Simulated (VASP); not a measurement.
Input of a VASP 6.6.1 run:

Contents of INCAR:

```
SYSTEM = Li3Sc4Si4O16
  PREC = Accurate
  ENCUT = 520
  EDIFF = 1E-7
  ISMEAR = -1
  SIGMA = 0.05
  LREAL = Auto
  LASPH = .True.
  NELM = 100
  ALGO = Normal
  ISIF = 2
  LWAVE = .False.
  LCHARG = .True.
  GGA = PS
  LELF = .True.
  LVHAR = .True.
  NELECT = 166.0
  NBANDS = 102
```

KPOINTS

```
Automatic mesh
0
Gamma
  1 2 2
  0 0 0
```

POSCAR

```
Li3Sc4Si4O16
1.0
   10.3072000000      0.0000000000      0.0000000000
    0.0000000000      5.9006000000      0.0000000000
    0.0000000000      0.0000000000      4.7611000000
Li Sc Si O
3 4 4 16
Direct
    0.0083242782      0.5370640274      0.0229358762
    0.5075287178     -0.0255906179      0.4712986495
    0.5035315120      0.4936786090      0.4674760034
    0.2721786712      0.7548723859      0.0225578123
    0.7248137224      0.2448056130      0.9711411228
    0.2216411829      0.2581940820      0.5200478881
    0.7800469575      0.7427210792      0.4907899435
    0.1020063645      0.7462630919      0.5923421058
    0.9020199472      0.2679219062      0.4073008338
    0.4137399100      0.2584821883      0.0695637563
    0.5838151971      0.7312985120      0.9412530718
    0.1125814964      0.7011829305      0.2643926824
    0.8956360602      0.2728366607      0.7410682405
    0.4022139863      0.2718876047      0.7379387116
    0.5809337162      0.7282479748      0.2746634181
    0.4434667029      0.7331118869      0.8119552204
    0.5581535238      0.2235196421      0.2152443763
    0.0566400186      0.2487882588      0.2821406818
    0.9461735486      0.7593295597      0.6792757976
    0.1875388078      0.9504626648      0.6995442230
    0.8281977647      0.4793071891      0.2289386906
    0.3289254114      0.0546385113      0.2183739052
    0.6481197609      0.5203877572      0.7732456785
    0.8300314343      0.0691285632      0.2769318015
    0.1643220273      0.5397078263      0.7603494991
    0.6687170133      0.9511066671      0.7831383504
    0.3408685191      0.4855438430      0.2383902880
```

Potentials or basis: VASP PAW PBE potentials, release 64 (Li_sv, Sc_sv, Si, O).

Command:

```sh
$ cat potpaw_PBE.64/Li_sv/POTCAR potpaw_PBE.64/Sc_sv/POTCAR potpaw_PBE.64/Si/POTCAR potpaw_PBE.64/O/POTCAR > POTCAR
$ mpirun -np 1 vasp_std > vasp.out
```

Q: What does it give for the band gap on the k mesh?

A: 3.77 eV, indirect (least direct gap 3.84 eV).

Q: What does it give for the largest force?

A: 6.281 eV/Å.

Forces in eV/Å, atoms in the order of the input:
```
Li  -0.331 -0.697 -0.175
Li  -0.324  0.308  0.420
Li  -0.231 -0.211  0.878
Sc   0.407  0.413  0.578
Sc   0.736 -0.358 -0.234
Sc  -0.408  0.196 -0.960
Sc  -0.250  1.036  0.053
Si  -3.389  0.228 -1.990
Si   4.905  2.021  0.624
Si  -0.423  0.703  1.414
Si   0.803  1.549 -1.123
O    0.133  0.828 -0.617
O   -0.682  0.617  0.298
O    0.024 -0.506 -0.458
O    1.563  0.474  0.418
O   -1.567  1.045 -0.951
O   -0.598  0.630 -0.557
O   -0.985  0.684  1.457
O    0.753 -0.197  0.161
O    0.721  1.701  0.862
O    0.267  0.665  1.028
O   -0.162 -0.299  0.066
O    1.610 -0.348 -0.561
O   -3.441 -5.061 -1.414
O    0.637 -1.849  0.697
O   -0.616 -1.489  0.336
O    0.847 -2.084 -0.252
```

Caveat: the k mesh is coarse (spacing up to 0.66 Å⁻¹), so the values aren't converged; the cell carries a net charge on a neutralising background, which shifts energy and pressure; the cell is charged against a uniform background, so pressure and absolute levels hang on convention; the PAW data sets were made with another functional, which shifts forces and pressure a little. As with any semilocal functional, this PBEsol gap is likely too small.

The PBEsol single point behind this (27 atoms in its input) took 4.7 min on one MPI rank of Intel Xeon Platinum 8488C (Sapphire Rapids). The host was shared with other jobs.
